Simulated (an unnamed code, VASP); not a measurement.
## Cross-check of SiC (Moissanite 3C) between VASP and the unnamed code

Aim: how closely do two programs agree when they are given the same cell, functional and k mesh? The cell is taken from a series of runs on this material, whose earlier steps may have relaxed, scaled, displaced or heated it; both programs get it as it stands.

Method: plane waves, with VASP 6.6.1 beside it; LDA, in the unnamed code.

## (1) The structure

The structure is cubic, space group F-43m (No. 216). Conventional cell: a = 4.400 Å, b = 4.400 Å, c = 4.400 Å, α = 90.00°, β = 90.00°, γ = 90.00°. Nearest to Si lie 4 C at 1.91 Å. Nearest to C lie 4 Si at 1.91 Å. Farther neighbours are not listed.

Structure file:

```cif
data_structure
_symmetry_space_group_name_H-M 'F-43m'
_symmetry_Int_Tables_number 216
_cell_length_a 4.3999
_cell_length_b 4.3999
_cell_length_c 4.3999
_cell_angle_alpha 90.000
_cell_angle_beta 90.000
_cell_angle_gamma 90.000
_cell_volume 85.18
loop_
_atom_site_label
_atom_site_type_symbol
_atom_site_symmetry_multiplicity
_atom_site_Wyckoff_symbol
_atom_site_fract_x
_atom_site_fract_y
_atom_site_fract_z
_atom_site_occupancy
Si1 Si 4 a 0.00000 0.00000 0.00000 1
C1 C 4 d 0.25000 0.25000 0.75000 1
```

## (2) VASP: zone-centre phonons, LDA

Second derivatives magnify differences that forces hide, and they need a tight electronic threshold.

Lines of VASP's logs that name or quote its potential files are left out.

File INCAR:

```
SYSTEM = SiC
PREC = Accurate
ENCUT = 600
EDIFF = 1E-08
NELM = 120
ISMEAR = 0
SIGMA = 0.01
LREAL = .FALSE.
ALGO = Normal
GGA = PW92
NBANDS = 10
LORBIT = 11
LWAVE = .FALSE.
LCHARG = .FALSE.
ISIF = 2
IBRION = 8
LEPSILON = .TRUE.
LASPH = .TRUE.
GGA_COMPAT = .FALSE.
EFERMI = MIDGAP
KPAR = 2
```

File POSCAR:

```
SiC
1.0
    0.0000000000      2.1999737770      2.1999737770
    2.1999737770      0.0000000000      2.1999737770
    2.1999737770      2.1999737770      0.0000000000
Si C
1 1
Direct
    0.0000000000      0.0000000000      0.0000000000
    0.2500000000      0.2500000000      0.2500000000
```

File KPOINTS:

```
Automatic mesh
0
Gamma
12 12 12
0 0 0
```

The projector-augmented-wave data sets are Si and C (LDA family, release 64).

The run is started by

```
$ mpirun -np 2 vasp_std
```

Numbers of over 12 decimals in the logs are rounded to 6 here.

The program printed:

```text
[banner, memory and clock lines left out]
running    2 mpi-ranks, on    1 nodes
 distrk:  each k-point on    1 cores,    2 groups
 distr:  one band on    1 cores,    1 groups

 POSCAR found type information on POSCAR SiC
 POSCAR found :  2 types and       2 ions
|                                                                             |
|               ----> ADVICE to this user running VASP <----                  |
|                                                                             |
|     You enforced a specific xc type in the INCAR file but a different       |
|     [... a line on the potential file left out ...]
|     I HOPE YOU KNOW WHAT YOU ARE DOING!                                     |
|                                                                             |

 LDA part: xc-table for (Slater(with rela. corr.)+PW92), standard interpolation
 POSCAR, INCAR and KPOINTS ok, starting setup
 FFT: planning ... GRIDC
 FFT: planning ... GRID_SOFT
 FFT: planning ... GRID
 WAVECAR not read
 entering main loop
       N       E                     dE             d eps       ncg     rms          rms(c)
DAV:   1     0.413074893741E+01    0.41307E+01   -0.43109E+03  1488   0.761E+02
DAV:   2    -0.178829351111E+02   -0.22014E+02   -0.20809E+02  1880   0.118E+02
DAV:   3    -0.185748315353E+02   -0.69190E+00   -0.69042E+00  1730   0.184E+01
DAV:   4    -0.185780183583E+02   -0.31868E-02   -0.31865E-02  1696   0.153E+00
DAV:   5    -0.185780351936E+02   -0.16835E-04   -0.16835E-04  1644   0.101E-01    0.876E+00
DAV:   6    -0.167049010782E+02    0.18731E+01   -0.74745E+00  1504   0.129E+01    0.381E+00
DAV:   7    -0.166437741076E+02    0.61127E-01   -0.33301E-01  1688   0.367E+00    0.173E+00
DAV:   8    -0.166232473371E+02    0.20527E-01   -0.26096E-02  1536   0.104E+00    0.174E-01
DAV:   9    -0.166228724603E+02    0.37488E-03   -0.18347E-03  1786   0.246E-01    0.939E-02
DAV:  10    -0.166228899520E+02   -0.17492E-04   -0.12401E-04  1546   0.734E-02    0.311E-02
DAV:  11    -0.166228901558E+02   -0.20376E-06   -0.51027E-06  1694   0.142E-02    0.116E-02
DAV:  12    -0.166228899270E+02    0.22878E-06   -0.62411E-07  1510   0.431E-03    0.915E-04
DAV:  13    -0.166228899261E+02    0.94371E-09   -0.24989E-08  1572   0.984E-04
   1 F= -.16622890E+02 E0= -.16622890E+02  d E =0.000000E+00
 Linear response reoptimize wavefunctions to high precision
DAV:   1    -0.166228899267E+02   -0.63528E-09   -0.53534E-10  1168   0.162E-04
DAV:   2    -0.166228899267E+02    0.72760E-11   -0.13924E-11   760   0.314E-05
 Linear response G [H, r] |phi>, progress :
  Direction:   1
       N       E                     dE             d eps       ncg     rms
RMM:   1    -0.411445934385E+02   -0.41145E+02   -0.50004E+01  3707   0.437E+01
RMM:   2    -0.323743961336E+02    0.87702E+01   -0.22168E+00  2318   0.115E+01
RMM:   3    -0.324013607422E+02   -0.26965E-01   -0.17419E-02  2388   0.117E+00
RMM:   4    -0.324020347992E+02   -0.67406E-03    0.89848E-04  2501   0.139E-01
RMM:   5    -0.324021472747E+02   -0.11248E-03    0.13458E-04  2498   0.187E-02
RMM:   6    -0.324021602312E+02   -0.12956E-04    0.12191E-05  2607   0.266E-03
RMM:   7    -0.324021614522E+02   -0.12210E-05   -0.22560E-06  2476   0.456E-04
RMM:   8    -0.324021607940E+02    0.65818E-06   -0.46764E-06  2131   0.131E-04
RMM:   9    -0.324021607479E+02    0.46071E-07   -0.38594E-06  1859   0.947E-05
RMM:  10    -0.324021607325E+02    0.15390E-07   -0.62707E-06  1662   0.931E-05
RMM:  11    -0.324021607261E+02    0.64220E-08   -0.78220E-06  1368   0.934E-05
RMM:  12    -0.324021607010E+02    0.25099E-07   -0.91081E-06  1051   0.933E-05
 Linear response G [H, r] |phi>, progress :
  Direction:   2
       N       E                     dE             d eps       ncg     rms
RMM:   1    -0.384817275268E+02   -0.38482E+02   -0.56174E+01  3719   0.413E+01
RMM:   2    -0.324980743400E+02    0.59837E+01   -0.15195E+00  2291   0.994E+00
RMM:   3    -0.325227396543E+02   -0.24665E-01   -0.57815E-03  2362   0.980E-01
RMM:   4    -0.325236554553E+02   -0.91580E-03    0.10075E-03  2483   0.113E-01
RMM:   5    -0.325237653616E+02   -0.10991E-03    0.13450E-04  2488   0.151E-02
RMM:   6    -0.325237778290E+02   -0.12467E-04    0.14910E-05  2596   0.217E-03
RMM:   7    -0.325237790220E+02   -0.11930E-05    0.30798E-06  2436   0.389E-04
RMM:   8    -0.325237792008E+02   -0.17876E-06    0.12378E-06  2110   0.128E-04
RMM:   9    -0.325237792012E+02   -0.43742E-09   -0.40453E-06  1830   0.101E-04
RMM:  10    -0.325237791240E+02    0.77263E-07   -0.64480E-06  1663   0.997E-05
RMM:  11    -0.325237791084E+02    0.15562E-07   -0.18710E-05  1341   0.101E-04
RMM:  12    -0.325237790826E+02    0.25815E-07   -0.60288E-06  1043   0.995E-05
 Linear response G [H, r] |phi>, progress :
  Direction:   3
       N       E                     dE             d eps       ncg     rms
RMM:   1    -0.256103560837E+02   -0.25610E+02    0.84143E+01  3538   0.423E+01
RMM:   2    -0.222396208208E+02    0.33707E+01   -0.23158E+00  2290   0.109E+01
RMM:   3    -0.222347858727E+02    0.48349E-02   -0.32688E-02  2336   0.115E+00
RMM:   4    -0.222342897108E+02    0.49616E-03   -0.41570E-04  2461   0.140E-01
RMM:   5    -0.222342891155E+02    0.59533E-06   -0.52523E-06  2449   0.197E-02
RMM:   6    -0.222342894345E+02   -0.31903E-06    0.91457E-07  2526   0.292E-03
[...]
change of polarisation eV/A/(eV/A) component  3 :     0.086    -0.078     0.403
 dielectric tensor                  component  3 :     0.727    -0.663     4.422
 Linear response to external field, progress :
  Direction:   1
       N       E                     dE             d eps       ncg     rms          rms(c)
RMM:   1    -0.366329085211E+00   -0.36633E+00   -0.14828E+00 12881   0.260E+00
RMM:   2    -0.376258029393E+00   -0.99289E-02   -0.30441E-03  8959   0.396E-01    0.901E-01
RMM:   3    -0.366133596462E+00    0.10124E-01   -0.50620E-03  8951   0.421E-01    0.523E-01
RMM:   4    -0.376336757700E+00   -0.10203E-01   -0.64074E-03  9048   0.475E-01    0.730E-02
RMM:   5    -0.378412493631E+00   -0.20757E-02   -0.14044E-04  9089   0.871E-02    0.989E-03
RMM:   6    -0.378508930771E+00   -0.96437E-04   -0.14359E-06  9452   0.909E-03    0.487E-03
RMM:   7    -0.378557246028E+00   -0.48315E-04   -0.94458E-08  9334   0.231E-03    0.322E-04
RMM:   8    -0.378561099435E+00   -0.38534E-05   -0.48979E-09  9915   0.433E-04    0.119E-04
RMM:   9    -0.378560109363E+00    0.99007E-06   -0.24477E-10  8264   0.130E-04    0.191E-05
RMM:  10    -0.378560321806E+00   -0.21244E-06   -0.29017E-10  5496   0.314E-05    0.668E-06
 change of polarisation eV/A/(eV/A) component  1 :     0.714     0.183     0.109
 dielectric tensor                  component  1 :     7.067     1.551     0.926
 Linear response to external field, progress :
  Direction:   2
       N       E                     dE             d eps       ncg     rms          rms(c)
RMM:   1    -0.366329145400E+00   -0.36633E+00   -0.14828E+00 12881   0.260E+00
RMM:   2    -0.376258043834E+00   -0.99289E-02   -0.30435E-03  8957   0.396E-01    0.901E-01
RMM:   3    -0.366133434738E+00    0.10125E-01   -0.50616E-03  8949   0.421E-01    0.523E-01
RMM:   4    -0.376336623068E+00   -0.10203E-01   -0.64066E-03  9045   0.475E-01    0.730E-02
RMM:   5    -0.378412377331E+00   -0.20758E-02   -0.14047E-04  9090   0.871E-02    0.990E-03
RMM:   6    -0.378508885215E+00   -0.96508E-04   -0.14436E-06  9449   0.909E-03    0.487E-03
RMM:   7    -0.378557202637E+00   -0.48317E-04   -0.94925E-08  9323   0.231E-03    0.322E-04
RMM:   8    -0.378561061654E+00   -0.38590E-05   -0.45488E-09  9914   0.433E-04    0.119E-04
RMM:   9    -0.378560072440E+00    0.98921E-06   -0.21311E-10  8246   0.129E-04    0.207E-05
RMM:  10    -0.378560274367E+00   -0.20193E-06   -0.29974E-11  5479   0.296E-05    0.775E-06
 change of polarisation eV/A/(eV/A) component  2 :     0.133     0.714     0.136
 dielectric tensor                  component  2 :     1.134     7.067     1.159
 Linear response to external field, progress :
  Direction:   3
       N       E                     dE             d eps       ncg     rms          rms(c)
RMM:   1    -0.366329184218E+00   -0.36633E+00   -0.14828E+00 12881   0.260E+00
RMM:   2    -0.376258030874E+00   -0.99288E-02   -0.30440E-03  8959   0.396E-01    0.901E-01
RMM:   3    -0.366133429616E+00    0.10125E-01   -0.50625E-03  8951   0.421E-01    0.523E-01
RMM:   4    -0.376336608612E+00   -0.10203E-01   -0.64075E-03  9050   0.475E-01    0.730E-02
RMM:   5    -0.378412371752E+00   -0.20758E-02   -0.14041E-04  9093   0.871E-02    0.989E-03
RMM:   6    -0.378508879600E+00   -0.96508E-04   -0.14304E-06  9444   0.909E-03    0.487E-03
RMM:   7    -0.378557202814E+00   -0.48323E-04   -0.93950E-08  9330   0.231E-03    0.322E-04
RMM:   8    -0.378561063376E+00   -0.38606E-05   -0.41427E-09  9934   0.433E-04    0.119E-04
RMM:   9    -0.378560072845E+00    0.99053E-06   -0.19663E-11  8263   0.129E-04    0.207E-05
RMM:  10    -0.378560273936E+00   -0.20109E-06    0.21358E-10  5434   0.297E-05    0.773E-06
 change of polarisation eV/A/(eV/A) component  3 :     0.112     0.180     0.714
 dielectric tensor                  component  3 :     0.953     1.525     7.067
 Linear response DOF=           2
 Linear response progress:
  Degree of freedom:   1/  2
       N       E                     dE             d eps       ncg     rms          rms(c)
RMM:   1    -0.162486921203E-01   -0.16249E-01   -0.61407E-03 13248   0.870E-01
RMM:   2    -0.142546520029E-01    0.19940E-02   -0.71227E-04  8622   0.194E-01    0.125E-01
RMM:   3    -0.141366665746E-01    0.11799E-03    0.16790E-05  8784   0.441E-02    0.714E-02
RMM:   4    -0.141799118652E-01   -0.43245E-04    0.11384E-05  8872   0.433E-02    0.797E-03
RMM:   5    -0.141735062188E-01    0.64056E-05   -0.41941E-06  9007   0.748E-03    0.126E-03
RMM:   6    -0.141709079490E-01    0.25983E-05    0.24399E-07  9198   0.758E-04    0.599E-04
RMM:   7    -0.141695780959E-01    0.13299E-05    0.51336E-07  9193   0.230E-04    0.611E-05
RMM:   8    -0.141697047102E-01   -0.12661E-06    0.54937E-09  9537   0.384E-05    0.166E-05
RMM:   9    -0.141697317512E-01   -0.27041E-07    0.14433E-08  9547   0.143E-05    0.339E-06
RMM:  10    -0.141697251051E-01    0.66461E-08    0.70681E-09  8989   0.441E-06    0.926E-07
 first order change of Fermi-energy  -0.15777E+01
 force on displaced ion       1 direction 1 : -17.614  -0.000  -0.000
 Born effective charge ion    1 direction 1 :   2.679   0.000   0.000
 Linear response progress:
  Degree of freedom:   2/  2
       N       E                     dE             d eps       ncg     rms          rms(c)
RMM:   1    -0.125174516009E+00   -0.12517E+00    0.54598E-02 12240   0.208E+00
RMM:   2    -0.121968104200E+00    0.32064E-02   -0.24022E-03  8576   0.405E-01    0.194E-01
RMM:   3    -0.122079420609E+00   -0.11132E-03   -0.67505E-04  8475   0.163E-01    0.965E-02
RMM:   4    -0.123071072317E+00   -0.99165E-03   -0.51922E-04  8537   0.135E-01    0.182E-02
RMM:   5    -0.123047490909E+00    0.23581E-04   -0.46613E-06  8990   0.204E-02    0.174E-03
RMM:   6    -0.123053554223E+00   -0.60633E-05    0.47033E-08  9294   0.231E-03    0.870E-04
RMM:   7    -0.123048958635E+00    0.45956E-05    0.10942E-07  9201   0.495E-04    0.943E-05
RMM:   8    -0.123049756631E+00   -0.79800E-06   -0.27361E-09  9283   0.109E-04    0.270E-05
RMM:   9    -0.123049684527E+00    0.72104E-07   -0.10558E-08  9740   0.279E-05    0.348E-06
RMM:  10    -0.123049701044E+00   -0.16518E-07   -0.43316E-10  9392   0.781E-06    0.186E-06
RMM:  11    -0.123049701367E+00   -0.32297E-09   -0.55542E-09  7526   0.524E-06    0.183E-07
 first order change of Fermi-energy   0.15780E+01
 force on displaced ion       2 direction 1 : -17.615   0.000   0.000
 Born effective charge ion    2 direction 1 :  -2.681   0.000   0.000
 Born effective charges drift removed
 Linear response finished
```

Parts of OUTCAR (step 2):

```text
ion  position               nearest neighbor table
   1  0.000  0.000  0.000-   2 1.91   2 1.91   2 1.91   2 1.91
   2  0.250  0.250  0.250-   1 1.91   1 1.91   1 1.91   1 1.91

  LATTYP: Found a face centered cubic cell.
 ALAT       =     4.3999475540

 Subroutine GETGRP returns: Found 24 space group operations
 (whereof 24 operations were pure point group operations)

The static configuration has the point symmetry T_d .

 Found     72 irreducible k-points:

   k-points           NKPTS =     72   k-points in BZ     NKDIM =     72   number of bands    NBANDS=     10

   dimension x,y,z NGX =    28 NGY =   28 NGZ =   28
   dimension x,y,z NGXF=    56 NGYF=   56 NGZF=   56

   ENCUT  =  600.0 eV  44.10 Ry    6.64 a.u.   6.21  6.21  6.21*2*pi/ulx,y,z

   NELECT =       8.0000    total number of electrons

 k-points in reciprocal lattice and weights: Automatic mesh
   0.00000000  0.00000000  0.00000000       0.001
   0.08333333  0.00000000  0.00000000       0.005
   0.16666667  0.00000000  0.00000000       0.005
   0.25000000  0.00000000  0.00000000       0.005
   0.33333333  0.00000000  0.00000000       0.005
   0.41666667  0.00000000  0.00000000       0.005
   0.50000000  0.00000000  0.00000000       0.002
   0.08333333  0.08333333  0.00000000       0.003
   0.16666667  0.08333333  0.00000000       0.014
[...]
-0.33333333  0.50000000  0.16666667       0.007
  -0.25000000  0.50000000  0.25000000       0.003

 average (electrostatic) potential at core
       1 -82.3405       2 -49.4486

  Total       -1.3571076     -1.3571076     -1.3571076     -0.0000000     -0.0000000     -0.0000000
  in kB     -102.1039062   -102.1039062   -102.1039062     -0.0000000     -0.0000000     -0.0000000
  external PRESSURE =    -102.1039062 kB  Pullay stress =       0.0000000 kB

  energy-cutoff  :      600.00
  volume of cell :       21.30
      direct lattice vectors                 reciprocal lattice vectors
     0.000000000  2.199973777  2.199973777    -0.227275436  0.227275436  0.227275436
     2.199973777  0.000000000  2.199973777     0.227275436 -0.227275436  0.227275436
     2.199973777  2.199973777  0.000000000     0.227275436  0.227275436 -0.227275436

 POSITION                                       TOTAL-FORCE (eV/Angst)
 -----------------------------------------------------------------------------------
      0.00000      0.00000      0.00000        -0.000000     -0.000000     -0.000000
      1.09999      1.09999      1.09999         0.000000      0.000000      0.000000
 -----------------------------------------------------------------------------------
    total drift:                               -0.000000     -0.000000     -0.000000

 MACROSCOPIC STATIC DIELECTRIC TENSOR (including local field effects in DFT)
 ------------------------------------------------------
           7.066523     0.000000     0.000000
           0.000000     7.066523     0.000000
          -0.000000    -0.000000     7.066523
 ------------------------------------------------------

 PIEZOELECTRIC TENSOR (including local field effects)  for field in x, y, z        (C/m^2)
          XX          YY          ZZ          XY          YZ          ZX
  --------------------------------------------------------------------------------
  x     0.00000    -0.00000    -0.00000     0.00000    -0.96603     0.00000
  y     0.00000    -0.00000    -0.00000     0.00000     0.00000    -0.96603
  z    -0.00000     0.00000    -0.00000    -0.96603     0.00000     0.00000

 BORN EFFECTIVE CHARGES (including local field effects) (in |e|, cummulative output)
 ---------------------------------------------------------------------------------
 ion    1
    1     2.67948     0.00000     0.00000
    2     0.00000     2.67948    -0.00000
    3     0.00000    -0.00000     2.67948
 ion    2
    1    -2.67948    -0.00000    -0.00000
    2    -0.00000    -2.67948     0.00000
    3    -0.00000     0.00000    -2.67948

 Eigenvectors and eigenvalues of the dynamical matrix
 ----------------------------------------------------

   1 f  =   22.620880 THz   142.131180 2PiTHz  754.551334 cm-1    93.552400 meV
             X         Y         Z           dx          dy          dz
      0.000000  0.000000  0.000000     0.000000    0.547303    0.000000
      1.099987  1.099987  1.099987     0.000000   -0.836934    0.000000

   2 f  =   22.620880 THz   142.131180 2PiTHz  754.551334 cm-1    93.552400 meV
             X         Y         Z           dx          dy          dz
      0.000000  0.000000  0.000000    -0.547303    0.000000    0.000000
      1.099987  1.099987  1.099987     0.836934    0.000000    0.000000

   3 f  =   22.620880 THz   142.131180 2PiTHz  754.551334 cm-1    93.552400 meV
             X         Y         Z           dx          dy          dz
      0.000000  0.000000  0.000000     0.000000    0.000000   -0.547303
      1.099987  1.099987  1.099987     0.000000    0.000000    0.836934

   4 f/i=    0.000379 THz     0.002380 2PiTHz    0.012633 cm-1     0.001566 meV
             X         Y         Z           dx          dy          dz
      0.000000  0.000000  0.000000     0.836934    0.000000    0.000000
      1.099987  1.099987  1.099987     0.547303    0.000000    0.000000

   5 f/i=    0.000379 THz     0.002380 2PiTHz    0.012633 cm-1     0.001566 meV
             X         Y         Z           dx          dy          dz
      0.000000  0.000000  0.000000     0.000000   -0.836934    0.000000
      1.099987  1.099987  1.099987     0.000000   -0.547303    0.000000

   6 f/i=    0.000379 THz     0.002380 2PiTHz    0.012633 cm-1     0.001566 meV
             X         Y         Z           dx          dy          dz
      0.000000  0.000000  0.000000     0.000000    0.000000    0.836934
      1.099987  1.099987  1.099987     0.000000    0.000000    0.547303

 MACROSCOPIC STATIC DIELECTRIC TENSOR IONIC CONTRIBUTION
 ------------------------------------------------------
           3.463535    -0.000000     0.000000
          -0.000000     3.463535     0.000000
           0.000000     0.000000     3.463535
 ------------------------------------------------------

 ELASTIC MODULI CONTR FROM IONIC RELAXATION (kBar)
 Direction    XX          YY          ZZ          XY          YZ          ZX
 --------------------------------------------------------------------------------
 XX          -0.0000      0.0000      0.0000     -0.0000      0.0000      0.0000
 YY           0.0000     -0.0000      0.0000     -0.0000     -0.0000     -0.0000
 ZZ           0.0000      0.0000     -0.0000      0.0000     -0.0000      0.0000
 XY          -0.0000     -0.0000      0.0000   -141.9673     -0.0000     -0.0000
 YZ           0.0000     -0.0000     -0.0000     -0.0000   -141.9673      0.0000
 ZX           0.0000     -0.0000      0.0000     -0.0000      0.0000   -141.9673
 --------------------------------------------------------------------------------

 PIEZOELECTRIC TENSOR IONIC CONTR  for field in x, y, z        (C/m^2)
          XX          YY          ZZ          XY          YZ          ZX
  --------------------------------------------------------------------------------
  x    -0.00000     0.00000     0.00000     0.00000     0.65982    -0.00000
  y    -0.00000     0.00000    -0.00000     0.00000    -0.00000     0.65982
  z     0.00000     0.00000    -0.00000     0.65982     0.00000     0.00000
```

(Part 1 of 2 ends here.)

[Lines on the potential files, build, host, timing and source positions are cut from VASP's logs without a mark.]

[Logs are printed without paths, hosts, clocks, repeated set-up lines and the standing remarks that a program may print on its own settings, such as how far it seeks lower states.]

[Hosts, paths, dates, database ids (printed as entryN), source tags and the programs' standing remarks are cut or masked in the printed files.]

[VASP runs that did not converge can be left out without a line of their own.]
